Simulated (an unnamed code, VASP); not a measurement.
# AlRu: VASP beside the unnamed code, part 2 of 2

Wanted: the spread between two codes on one cell, functional and k mesh. The cell is taken from a series of runs on this material, whose earlier steps may have relaxed, scaled, displaced or heated it; both programs get it as it stands.

VASP 6.6.1 and the unnamed code.

So far: Starting point; VASP: zone-centre phonons, PBEsol.

## (3) the unnamed code: zone-centre phonons, PBEsol

Level of this step: the unnamed code beside VASP: Kohn-Sham DFT, plane waves, PBEsol (unnamed code).

The unnamed code runs on its PAW soft_1 files.

The same cell, functional, mesh and smearing now go to the unnamed code, which takes its cutoff from its data sets.

The input, input.yaml:

```yaml
crystal:
  lattice:
    - [3.0652866412, 0.0, 0.0]
    - [0.0, 3.0652866412, 0.0]
    - [0.0, 0.0, 2.8982797038]
  atoms:
    - { symbol: Al, position: [0.0, 0.0, 0.0] }
    - { symbol: Ru, position: [0.5, 0.5, 0.5] }
kpoints:
  mp_grid: { grid: [16, 16, 16] }
hamiltonian:
  xc: pbesol
  pseudopotentials: { kind: paw, paw: { folder: soft_1 }, xc_functional: pbe }
scf:
  occupations: { method: methfessel_paxton, width: 0.2 }
output:
  eigenvalues: true
phonons:
  method: dfpt
```

The run is started by

```bash
$ dft run input.yaml --threads 4 --pin off --max-ram 10240MiB --backend cpu --events-out ev --progress --plain --runs-dir out
```

Numbers of over 12 decimals in the logs are rounded to 6 here.

Output:

```text
zone centre: on kpoints.mp_grid the ground state, and the responses unless they are solved on pairs of k-points, stand on 729 of the mesh's 4096 k-points, reduced under 8 symmetry operations, with k and −k counted as one. Each operation leaves every solved displacement unchanged or reverses it
Engine: dft, aarch64-unknown-linux-gnu
Pseudopotentials: kind: paw
Pseudopotential: Al, paw, valence charge 3, recommended cutoff 420 eV (normal), soft_1/Al.paw
Pseudopotential: Ru, paw, valence charge 16, recommended cutoff 420 eV (normal), soft_1/Ru.paw
Functional definition: PBEsol
  exchange = pbesol_x
  correlation = pbesol_c
Crystal: 2 atoms, lattice volume = 27.232 Å³
Basis set: ecut = 420 eV, 537 PW (Γ), exchange–correlation on 48×48×40 points (8 copies of the dense FFT grid, shifted against one another)
Bands: 14, of which v1, the nominal top of the filled ones, is band 10 counted from 1 (9 counted from 0)
Symmetry: 16 space group operations
k-points: 729 of 4096 (irreducible under 8 space group operations)
Non-local potential: Al, projectors of the file, l = 0: 2, l = 1: 2, l = 2: 1
Non-local potential: Ru, projectors of the file, l = 0: 3, l = 1: 2, l = 2: 2, l = 3: 1
PAW form: soft (Blöchl's): semilocal exchange-correlation on the pseudo side does not see the compensation charge
PAW frozen core: Al, regenerated for the run's functional, and the local potential with it (the file was generated under x = pbe(κ = 0.804, μ = 0.219515), c = pbe(β = 0.066725))
PAW frozen core: Ru, regenerated for the run's functional, and the local potential with it (the file was generated under x = pbe(κ = 0.804, μ = 0.219515), c = pbe(β = 0.066725))
PAW one-centre angular grid: Al, 110 points (default); XC on 64 Gauss nodes
PAW one-centre angular grid: Ru, 590 points (default); XC on 64 Gauss nodes
Initial density: superposition of atomic densities (chi_scale 0.1, normalization cell, long waves kept (reshape's long-wave potential 0.00 eV rms))
Initial wavefunctions: pseudopotential atomic-orbital guess
Functional: x = pbesol(κ = 0.804, μ = 0.123457), c = pbesol(β = 0.046)
SCF iter   1: F=—  HF=-6343.329301 eV  |F-HF|=—  |Δ(HF+E_count)|=         —  Δρ=1.15e-1  dr2=4.35e0  ethr=3.10e-3  ⟨swp⟩=4.8  Hψ=48111  notcnv=0
preconditioner: auto → none  [metal: Δε(μ)=0.003 eV  Ē_g=8.624 eV  σ=0.200 eV  W_gap=0.01  n_scr=6 (ndim 8)  ℏωp=23.6 eV  f_vac=0.000  D(μ)=1.50/eV (n_scr^D=18)  sad-step TF]
SCF iter   2: F=—  HF=-6342.670153 eV  |F-HF|=—  |Δ(HF+E_count)|=   6.59e-1  S|Δr|=    0.00e0  Δρ=6.85e-2  dr2=1.61e0  ethr=3.10e-3  ⟨swp⟩=2.9  Hψ=23950  notcnv=0  defer=49
SCF iter   3: F=—  HF=-6342.301919 eV  |F-HF|=—  |Δ(HF+E_count)|=   3.68e-1  S|Δr|=    0.00e0  Δρ=3.87e-3  dr2=4.13e-3  ethr=3.10e-3  ⟨swp⟩=2.2  Hψ=17220  notcnv=0  defer=49
SCF iter   4: F=—  HF=-6342.301310 eV  |F-HF|=—  |Δ(HF+E_count)|=   6.09e-4  S|Δr|=    0.00e0  Δρ=4.97e-4  dr2=1.37e-5  ethr=2.17e-5  ⟨swp⟩=1.5  Hψ=16936  notcnv=0  defer=49
SCF iter   5: F=—  HF=-6342.301322 eV  |F-HF|=—  |Δ(HF+E_count)|=   1.23e-5  S|Δr|=    0.00e0  Δρ=1.38e-4  dr2=3.24e-6  ethr=7.19e-8  ⟨swp⟩=2.0  Hψ=17065  notcnv=0  defer=49
SCF iter   6: F=—  HF=-6342.301321 eV  |F-HF|=—  |Δ(HF+E_count)|=   1.27e-6  S|Δr|=    0.00e0  Δρ=2.24e-5  dr2=7.84e-8  ethr=1.70e-8  ⟨swp⟩=2.1  Hψ=15657  notcnv=0  defer=49
SCF iter   7: F=—  HF=-6342.301320 eV  |F-HF|=—  |Δ(HF+E_count)|=   1.41e-6  S|Δr|=    0.00e0  Δρ=5.44e-6  dr2=7.43e-9  ethr=4.13e-10  ⟨swp⟩=2.6  Hψ=18157  notcnv=0  defer=49
SCF iter   8: F=—  HF=-6342.301320 eV  |F-HF|=—  |Δ(HF+E_count)|=   2.46e-9  S|Δr|=    0.00e0  Δρ=4.27e-7  dr2=2.95e-11  ethr=3.91e-11  ⟨swp⟩=2.8  Hψ=16587  notcnv=0  defer=49
SCF iter   9: F=-6342.301320 eV  HF=-6342.301320 eV  |F-HF|=1.82e-12  |Δ(HF+E_count)|=  1.00e-11  S|Δr|=    0.00e0  Δρ=4.83e-8  dr2=2.50e-13  ethr=1.00e-12  ⟨swp⟩=5.4  Hψ=39422  notcnv=0
SCF 1 converged in 9 iterations: F = -6342.301320 eV  dr2 = 2.50e-13
  greatest PAW one-centre occupation: 1.000 electrons in one spin orbital (limit 2), on the Ru atom at site 1 (counted from 0), in its partial waves of l = 0
DFPT response loops at Γ: preconditioner auto → Kerker (q_TF=auto, 2.569 Å⁻¹) (partly filled bands, converged f_vac=0.000); β = 1.00, the filter's whole step (`scf.mixing.beta` (0.50) is not read by the response loops under this deck's `scf.mixing.preconditioner`; to damp them name `kerker` or `kerker_dos`, under which they read `scf.mixing.beta`, and type it under 1.00, their step now; both keys bind the ground state too); Broyden in place of MSR1
SCF converged after 9 iterations
Stability not checked: this state was not tested for a lower state beside it, because cold or Methfessel-Paxton smearing, or corrected tetrahedra, fill the levels in a way that the test cannot read (fill_not_monotonic; see scf.lower_state_search)
Free energy (F): -6342.301320 eV
Harris-Foulkes:  -6342.301320 eV  (|F-HF|=1.82e-12)
Internal energy: -6342.300205 eV  (E = F + TS)
E sigma→0 (E₀):  -6342.301041 eV
Entropy (-TS):   -0.001115 eV (-0.557 meV/atom)
Fermi energy:    15.588563 eV
--- Per-component energies (eV) ---
  E_band       = -129.378844
  E_kinetic    = 486.968140
  E_local      = -1831.291619  (includes V_loc(G=0)·N_el)
  E_nonlocal   = 427.287777
  E_hartree    = 662.975189
  E_xc         = -207.769876
  E_vxc        = -245.509818  (∫ρ·V_xc dr)
  E_paw        = -3898.452800  (= ΣΔE_a)
  E_vpaw       = -292.784332  (= ΣTr[D̂ρ^β])
  E_aug_tail   = 0.000632  (compensation charges beyond the density's cutoff)
  E_ewald      = -1982.290085
  E_core_change = 0.272436  (= ΣΔE_core)
  E_smearing   = -0.001115  (= −TS)
  E_closure    = -0.000000  (closes the sum)
  Σ components = -6342.301320   (vs F -6342.301320, Δ=0.00e0)
--- Band table (eV; the first three rows and the last of 729) ---
  k-point 0: bands = [... 6 lower, 12.0470, 15.5147, 15.8810, 15.8810, 20.9793, 20.9793, 22.7142, 26.1629]
  k-point 1: bands = [... 6 lower, 12.0912, 15.5268, 15.7591, 15.7591, 21.1499, 21.1499, 22.2143, 26.3415]
  k-point 2: bands = [... 6 lower, 12.2059, 15.4449, 15.4449, 15.5617, 21.1723, 21.6109, 21.6109, 25.9082]
  k-point 728: bands = [... 6 lower, 11.0970, 16.9473, 17.3258, 18.0695, 19.5108, 19.5108, 19.8477, 23.4461]
--- Phonons (Γ-DFPT): 4 representative perturbations + reference, on 729 of 4096 k-points (Σ response iterations 12) ---
  k mesh reduced under 8 symmetry operations, with k and −k counted as one. Each operation leaves every solved displacement unchanged or reverses it
  ASR residual: 2.883e-5 → 0.000e0 eV/Å²; symmetrization residual: 1.694e-6 eV/Å²
  ASR residual per site (eV/Å²): 1.00e-5 2.88e-5
  Γ frequencies (cm⁻¹): 0.00 0.00 0.00 292.60 302.91 302.91
  non-analytic LO–TO correction: not included (Born effective charges unavailable; polar crystals: no LO–TO splitting at Γ)
```

It took 28 s on 4 threads of Arm Neoverse V1, shared host; peak memory 0.98 GiB.

Reading the cycles: dr2 is the Hartree energy of the density residual (eV), the measure of convergence; HF is the Harris–Foulkes estimate of the energy, which meets the free energy F at convergence.

## (4) Comparison

Known differences besides the potentials themselves: the data sets hold 19 valence electrons in the unnamed code (on its PAW soft_1 files) and 17 in VASP; the cutoff is 420 eV in the unnamed code and 500 eV in VASP; the unnamed code makes its cores anew for this functional, VASP keeps those of its PBE data sets. Total energies have different zeros and are not compared.

The two programs side by side:

| quantity | unnamed code | VASP | difference |
| --- | --- | --- | --- |
| optical mode 1 (cm⁻¹) | 292.6 | 294.0 | -0.48 % |
| optical mode 2 to 3 (cm⁻¹) | 302.9 | 304.5 | -0.53 % |

Modes are paired by rising frequency, not by their patterns, so a pair may set unlike modes beside each other; they are those without the splitting of longitudinal modes.

## (5) Outcome

| Item | Value |
| --- | --- |
| r.m.s. difference of the optical zone-centre modes, each program's sorted by frequency (zone-centre phonons, PBEsol) | 1.5 cm⁻¹ |
| difference in optical mode 2 to 3 (zone-centre phonons, PBEsol) | -0.5 % |

The r.m.s. difference of the optical zone-centre modes, each program's sorted by frequency is 1.5 cm⁻¹ (zone-centre phonons, PBEsol). The data sets hold unlike numbers of valence electrons (19 in the unnamed code and 17 in VASP), so part of the differences may come from the potentials. Among the rows given in per cent, the largest difference of the zone-centre phonons, PBEsol pair is in optical mode 2 to 3, -0.5 %. How closely two codes agree says nothing of how well the functional describes the real material.

[Lines on the potential files, build, host, timing and source positions are cut from VASP's logs without a mark.]

[Logs are printed without paths, hosts, clocks, repeated set-up lines and the standing remarks that a program may print on its own settings, such as how far it seeks lower states.]

[Hosts, paths, dates, database ids (printed as entryN), source tags and the programs' standing remarks are cut or masked in the printed files.]

[VASP runs that did not converge can be left out without a line of their own.]
